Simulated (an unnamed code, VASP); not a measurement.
# Cross-check of NiSb (Breithauptite) between VASP and the unnamed code, part 2 of 2

Wanted: the spread between two codes on one cell, functional and k mesh.

VASP 6.6.1 and the unnamed code.

So far. Step 3 (unnamed code: single point, PBE): The run ends at a pressure of 3.76 GPa.

The database entry behind the starting cell differs from later determinations by our own check (c about 0.3 % short), so it need not match the best structure at ambient conditions.

### Step 5. The unnamed code: single point, RPBE

Level of this step: the unnamed code beside VASP: Kohn-Sham DFT, plane waves, RPBE (unnamed code).

With cell and atoms fixed, the geometry can't cause a difference; cores, projectors, grids and the points listed under the comparison can.

The cell comes out of the VASP series on this material, whose earlier steps may have relaxed, scaled or displaced it; both programs get it as it stands.

input.yaml

```yaml
crystal:
  lattice:
    - [3.928, 0.0, 0.0]
    - [-1.964, 3.4017477861, 0.0]
    - [0.0, 0.0, 5.12]
  atoms:
    - { symbol: Sb, position: [0.665317, 0.335262, 0.753685] }
    - { symbol: Sb, position: [0.339528, 0.666914, 0.244929] }
    - { symbol: Ni, position: [0.001672, 0.014619, 0.502602], spin: 1.0 }
    - { symbol: Ni, position: [-0.002764, -0.003411, -0.004813], spin: 1.0 }
hamiltonian:
  xc: rpbe
  pseudopotentials: { kind: paw }
magnetization:
  spin_polarized: true
kpoints:
  mp_grid: { grid: [6, 6, 4] }
scf:
  occupations: { method: fermi_dirac, width: 0.1 }
  n_extra_bands: 5
output:
  forces: true
  stress: true
  eigenvalues: true
```

Launch:

```console
dft run input.yaml --threads 2 --pin off --max-ram 4608MiB --backend cpu --events-out ev --progress --plain --runs-dir out
```

Numbers of over 12 decimals in the logs are rounded to 6 here.

The log of the run:

```text
[...]
Crystal: 4 atoms, lattice volume = 68.414 Å³
Basis set: ecut = 420 eV, 1385 PW (Γ), exchange–correlation on 54×54×72 points (8 copies of the dense FFT grid, shifted against one another)
Bands: 38, of which v1, the nominal top of the filled ones, is band 33 counted from 1 (32 counted from 0)
Symmetry: 1 space group operations
[...]
k-point 1 ↑: bands = [... 29 lower, 13.7763, 15.1679, 16.5672, 16.6841, 17.8195, 17.9006, 18.0284, 19.1963, ... 1 higher]
  k-point 2 ↑: bands = [... 29 lower, 13.3896, 15.6590, 15.7794, 17.4811, 17.5172, 17.5314, 17.5415, 20.6161, ... 1 higher]
  k-point 75 ↓: bands = [... 29 lower, 13.5529, 13.5728, 13.6914, 15.5329, 15.7269, 17.1209, 17.2017, 20.5962, ... 1 higher]
[key lines of the parts left out:]
SCF converged after 15 iterations
Magnetization: -0.0000 μB (33.0000 up, 33.0000 down)
Free energy (F): -24676.702091 eV
Fermi energy:    15.484034 eV
P = ⅓ Tr σ = 7.1565 GPa (71.565 kbar)
```

Elapsed: 51 s, on 2 threads of Arm Neoverse N1, shared host; peak memory 0.54 GiB; 1.7 min of CPU time.

The run ends at a pressure of 7.16 GPa, with forces up to 0.39 eV/Å.

### Step 6. VASP: single point, RPBE

The same cell, functional, mesh and smearing now go to VASP, with its own data sets and cutoff.

INCAR

```
SYSTEM = NiSb
PREC = Accurate
ENCUT = 400
EDIFF = 1E-06
NELM = 100
ISMEAR = -1
SIGMA = 0.1
LREAL = .FALSE.
ALGO = Normal
GGA = RP
ISPIN = 2
MAGMOM = 0 0 1 1
LMAXMIX = 4
LORBIT = 11
LWAVE = .FALSE.
LCHARG = .FALSE.
KPAR = 2
ISIF = 2
```

POSCAR

```
NiSb
1.0
    3.9280000000      0.0000000000      0.0000000000
   -1.9640000000      3.4017477861      0.0000000000
    0.0000000000      0.0000000000      5.1200000000
Sb Ni
2 2
Direct
    0.6653170000      0.3352620000      0.7536850000
    0.3395280000      0.6669140000      0.2449290000
    0.0016720000      0.0146190000      0.5026020000
   -0.0027640000     -0.0034110000     -0.0048130000
```

KPOINTS

```
Automatic mesh
0
Gamma
6 6 4
0 0 0
```

The projector-augmented-wave data sets are Sb and Ni (PBE family, release 64).

Launch:

```console
mpirun -np 2 vasp_std
```

The log of the run:

```text
[banner, memory and clock lines left out]
running    2 mpi-ranks, on    1 nodes
[...]
|                                                                             |
|               ----> ADVICE to this user running VASP <----                  |
|                                                                             |
|     You enforced a specific xc type in the INCAR file but a different       |
|     [... a line on the potential file left out ...]
|     I HOPE YOU KNOW WHAT YOU ARE DOING!                                     |
|                                                                             |

 LDA part: xc-table for (Slater+PW92), standard interpolation
 POSCAR, INCAR and KPOINTS ok, starting setup
[...]
entering main loop
       N       E                     dE             d eps       ncg     rms          rms(c)
DAV:   1     0.155989329981E+03    0.15599E+03   -0.10397E+04  6088   0.124E+03
DAV:   2    -0.115932249318E+02   -0.16758E+03   -0.16191E+03  6220   0.287E+02
DAV:   3    -0.192921646728E+02   -0.76989E+01   -0.74699E+01  6980   0.757E+01
DAV:   4    -0.194732614248E+02   -0.18110E+00   -0.18064E+00  6808   0.113E+01
[...]
DAV:  13    -0.183729886032E+02    0.15682E-03   -0.74581E-04  6820   0.505E-01    0.487E-02
DAV:  14    -0.183730119838E+02   -0.23381E-04   -0.10460E-04  8684   0.140E-01    0.209E-02
DAV:  15    -0.183730128297E+02   -0.84588E-06   -0.78684E-06  6692   0.442E-02
   1 F= -.18373013E+02 E0= -.18333731E+02  d E =-.785631E-01  mag=     0.0000
```

Parts of OUTCAR (step 6):

```text
  Total        2.8944690      2.9794620      2.9187276      0.2005783     -0.0020189     -0.0539832
  in kB       67.7853636     69.7758088     68.3534754      4.6973294     -0.0472814     -1.2642276
  external PRESSURE =      68.6382159 kB  Pullay stress =       0.0000000 kB

 POSITION                                       TOTAL-FORCE (eV/Angst)
 -----------------------------------------------------------------------------------
      1.95491      1.14048      3.85887         0.003139      0.062622     -0.223359
      0.02385      2.26867      1.25404        -0.264031      0.114692      0.194856
     -0.02214      0.04973      2.57332         0.155319     -0.219582     -0.275591
      1.95984      3.39014      5.09536         0.105574      0.042269      0.304094
 -----------------------------------------------------------------------------------
    total drift:                               -0.000278      0.000374      0.000221

  FREE ENERGIE OF THE ION-ELECTRON SYSTEM (eV)
  ---------------------------------------------------
  free  energy   TOTEN  =       -18.3730128297 eV

  energy  without entropy=      -18.2944497764  energy(sigma->0) =      -18.33373130

 magnetization (x)
# of ion       s       p       d       tot
------------------------------------------
    1        0.000  -0.000  -0.000   0.000
    2        0.000  -0.000  -0.000   0.000
    3        0.000   0.000   0.000   0.000
    4        0.000   0.000   0.000   0.000
--------------------------------------------------
tot          0.000   0.000   0.000   0.000

[... 1 part as in an earlier step ...]

[... 2 further parts left out ...]
[key lines of the parts left out:]
E-fermi :  10.2234
```

The run ends at a pressure of 6.86 GPa, with forces up to 0.39 eV/Å.

### Step 7. Differences

What differs besides the data sets and the points named for the pairs above, as far as they apply: the unnamed code makes its cores anew for this functional, VASP keeps those of its PBE data sets. Total energies have different zeros and are not compared.

Compared:

```csv
quantity,unnamed code,VASP,difference
pressure (GPa),7.16,6.86,+0.29
```

Forces (eV/Å; atoms numbered as in POSCAR):

```csv
atom,"unnamed code x, y, z","VASP x, y, z"
Sb1,"0.003, 0.063, -0.225","0.003, 0.063, -0.223"
Sb2,"-0.266, 0.115, 0.197","-0.264, 0.115, 0.195"
Ni3,"0.156, -0.221, -0.276","0.155, -0.220, -0.276"
Ni4,"0.106, 0.042, 0.305","0.106, 0.042, 0.304"
```

The forces differ by 1.2 meV/Å r.m.s., which is 0.6 % of the r.m.s. force of 0.19 eV/Å (both taken over all components). The unnamed code's pressure holds a Pulay correction of 0.07 GPa; VASP's holds none.

### Step 8. VASP: single point, PBE, spin-orbit coupling

With cell and atoms fixed, the geometry can't cause a difference; cores, projectors, grids and the points listed under the comparison can.

run.py

```python
import numpy as np
from ase.calculators.vasp import Vasp
from ase import Atoms
from ase.dft.bandgap import bandgap

atoms = Atoms(['Sb', 'Sb', 'Ni', 'Ni'],
              cell=[[3.928, 0.0, 0.0], [-1.964, 3.40174779, 0.0], [0.0, 0.0, 5.12]],
              scaled_positions=[[0.66666667, 0.33333333, 0.75], [0.33333333, 0.66666667, 0.25], [0.0, 0.0, 0.5], [0.0, 0.0, 0.0]],
              pbc=True)

calc = Vasp(
    xc='pbe',
    pp='PBE',
    prec='Accurate',
    encut=480,
    ediff=1e-06,
    nelm=100,
    ismear=0,
    sigma=0.05,
    lreal=False,
    algo='Normal',
    lnoncollinear=True,
    nbands=54,
    gga_compat=False,
    lasph=True,
    lsorbit=True,
    lorbmom=True,
    isym=-1,
    lmaxmix=4,
    lorbit=11,
    lwave=False,
    lcharg=False,
    kpar=2,
    isif=2,
    pp_version='64',
    setups={'Sb': '', 'Ni': '_pv'},
    kpts=(5, 5, 3),
    gamma=True,
    txt='vasp.out',
    custom={'MAGMOM': '0 0 0 0 0 0 0.577 0.577 0.577 -0.577 -0.577 -0.577'},
)
atoms.calc = calc

print("energy (eV):", round(atoms.get_potential_energy(), 6))
print("Fermi level (eV):", round(calc.get_fermi_level(), 4))
print("forces (eV/A):")
print(np.round(atoms.get_forces(), 4))
print("stress (GPa, Voigt, tension positive):", np.round(atoms.get_stress() * 160.21766, 3))
gap, p1, p2 = bandgap(calc, direct=False)
print("gap on the mesh (eV):", round(gap, 4))
```

PAW data sets: Sb and Ni_pv (PBE family, release 64).

Launch:

```console
export ASE_VASP_COMMAND="mpirun -np 2 vasp_ncl"
python run.py
```

The log of the run:

```text
energy (eV): -20.491833
Fermi level (eV): 9.592
forces (eV/A):
[[-0.  0. -0.]
 [ 0. -0.  0.]
 [-0. -0. -0.]
 [ 0.  0.  0.]]
stress (GPa, Voigt, tension positive): [-3.646 -3.645 -1.994 -0.    -0.     0.   ]
gap on the mesh (eV): 0.0
```

The INCAR that ASE wrote:

```
ENCUT = 480.000000
SIGMA = 0.050000
EDIFF = 1.00e-06
ALGO = Normal
GGA = PE
PREC = Accurate
ISIF = 2
ISMEAR = 0
ISYM = -1
KPAR = 2
LMAXMIX = 4
LORBIT = 11
NBANDS = 54
NELM = 100
LASPH = .TRUE.
LCHARG = .FALSE.
LWAVE = .FALSE.
LSORBIT = .TRUE.
LNONCOLLINEAR = .TRUE.
GGA_COMPAT = .FALSE.
LORBMOM = .TRUE.
LREAL = .FALSE.
MAGMOM = 0 0 0 0 0 0 0.577 0.577 0.577 -0.577 -0.577 -0.577  # <Custom ASE key>
```

From OUTCAR (step 8):

```text
  Total        1.5566895      1.5565235      0.8513983     -0.0001093      0.0000154      0.0000362
  in kB       36.4560013     36.4521123     19.9388369     -0.0025599      0.0003605      0.0008489
  external PRESSURE =      30.9489835 kB  Pullay stress =       0.0000000 kB

 POSITION                                       TOTAL-FORCE (eV/Angst)
 -----------------------------------------------------------------------------------
      1.96400      1.13392      3.84000        -0.000001      0.000000     -0.000040
     -0.00000      2.26783      1.28000         0.000002     -0.000001      0.000039
      0.00000      0.00000      2.56000        -0.000001     -0.000001     -0.000001
      0.00000      0.00000      0.00000         0.000000      0.000002      0.000002
 -----------------------------------------------------------------------------------
    total drift:                               -0.000002      0.000002      0.000002

  FREE ENERGIE OF THE ION-ELECTRON SYSTEM (eV)
  ---------------------------------------------------
  free  energy   TOTEN  =       -20.4920783747 eV

  energy  without entropy=      -20.4915881786  energy(sigma->0) =      -20.49183328

 magnetization (x)
# of ion       s       p       d       tot
------------------------------------------
    1       -0.000  -0.000  -0.000  -0.000
    2       -0.000  -0.000  -0.000  -0.000
    3        0.000   0.000   0.000   0.000
    4       -0.000  -0.000  -0.000  -0.000
--------------------------------------------------
tot         -0.000  -0.000   0.000   0.000

 magnetization (y)
# of ion       s       p       d       tot
------------------------------------------
    1       -0.000  -0.000  -0.000  -0.000
    2        0.000  -0.000  -0.000  -0.000
    3        0.000   0.000   0.000   0.000
    4       -0.000  -0.000   0.000  -0.000
--------------------------------------------------
tot         -0.000  -0.000   0.000   0.000

 magnetization (z)
# of ion       s       p       d       tot
------------------------------------------
    1       -0.000  -0.000  -0.000  -0.000
    2       -0.000  -0.000  -0.000  -0.000
    3        0.000   0.000   0.000   0.000
    4       -0.000  -0.000   0.000  -0.000
--------------------------------------------------
tot         -0.000  -0.000   0.000   0.000

[... 3 further parts left out ...]
[key lines of the parts left out:]
E-fermi :   9.5920
```

The magnetic state follows from one typed start and may not be the lowest. At this level the cell is under a pressure of 3.1 GPa, so at these settings it is away from equilibrium.

### Step 9. The unnamed code: single point, PBE, spin-orbit coupling

The same cell, functional, mesh and smearing now go to the unnamed code, which takes its cutoff from its data sets.

input.yaml

```yaml
crystal:
  lattice:
    - [3.928, 0.0, 0.0]
    - [-1.964, 3.40174779, 0.0]
    - [0.0, 0.0, 5.12]
  atoms:
    - { symbol: Sb, position: [0.66666667, 0.33333333, 0.75] }
    - { symbol: Sb, position: [0.33333333, 0.66666667, 0.25] }
    - { symbol: Ni, position: [0.0, 0.0, 0.5], spin: 0.999, spin_axis: [0.577, 0.577, 0.577] }
    - { symbol: Ni, position: [0.0, 0.0, 0.0], spin: 0.999, spin_axis: [-0.577, -0.577, -0.577] }
hamiltonian:
  xc: pbe
  pseudopotentials: { kind: paw_fr }
magnetization:
  noncollinear: true
  spin_orbit: true
kpoints:
  mp_grid: { grid: [5, 5, 3] }
scf:
  occupations: { method: gaussian, width: 0.05 }
  n_extra_bands: 10
output:
  forces: true
  stress: true
  eigenvalues: true
```

Launch:

```console
dft run input.yaml --threads 2 --pin off --max-ram 4608MiB --backend cpu --events-out ev --progress --plain --runs-dir out
```

The log of the run:

```text
[...]
k-point 1: bands = [... 62 lower, 16.4569, 16.4569, 17.0362, 17.0362, 17.1932, 17.1932, 17.5435, 17.5435, ... 6 higher]
  k-point 2: bands = [... 62 lower, 14.6960, 14.6960, 15.1076, 15.1076, 16.5268, 16.5268, 18.3128, 18.3128, ... 6 higher]
  k-point 37: bands = [... 62 lower, 14.3907, 14.3907, 14.5290, 14.5290, 15.1408, 15.1408, 16.6851, 16.6851, ... 6 higher]
[key lines of the parts left out:]
SCF converged after 18 iterations
Magnetization: |M| = 0.0000 μB,  M = (+0.0000, +0.0000, +0.0000) μB
Free energy (F): -24654.864634 eV
Fermi energy:    15.320703 eV
P = ⅓ Tr σ = 3.9093 GPa (39.093 kbar)
```

Wall time 1.8 min (2 threads); peak memory 0.84 GiB.

The run ends at a pressure of 3.91 GPa.

### Step 10. Comparison

What differs besides the data sets and the points named for the pairs above, as far as they apply: spin-orbit coupling enters by fully relativistic files in the unnamed code and inside the spheres in VASP; non-collinear GGA is multicollinear in the unnamed code and locally collinear in VASP; the data sets hold 66 valence electrons in the unnamed code (fully relativistic PAW (standard-fr) files) and 42 in VASP; the cutoff is 420 eV in the unnamed code and 480 eV in VASP. Total energies have different zeros and are not compared.

Compared:

```csv
quantity,unnamed code,VASP,difference
pressure (GPa),3.91,3.09,+0.81
```

The unnamed code's pressure holds a Pulay correction of 0.07 GPa; VASP's holds none.

### Step 11. What came out

```json
{"difference in pressure (single point, PBE)": "0.28 GPa", "r.m.s. force difference (single point, RPBE)": "1.2 meV/Å", "difference in pressure (single point, PBE, spin-orbit coupling)": "0.81 GPa"}
```

The difference in pressure is 0.81 GPa (single point, PBE, spin-orbit coupling), within the 1 GPa picked in this series as the mark of a large difference. How closely two codes agree says nothing of how well the functional describes the real material.

[Lines on the potential files, build, host, timing and source positions are cut from VASP's logs without a mark.]

[Logs are printed without paths, hosts, clocks, repeated set-up lines and the standing remarks that a program may print on its own settings, such as how far it seeks lower states.]

[Hosts, paths, dates, database ids (printed as entryN), source tags and the programs' standing remarks are cut or masked in the printed files.]
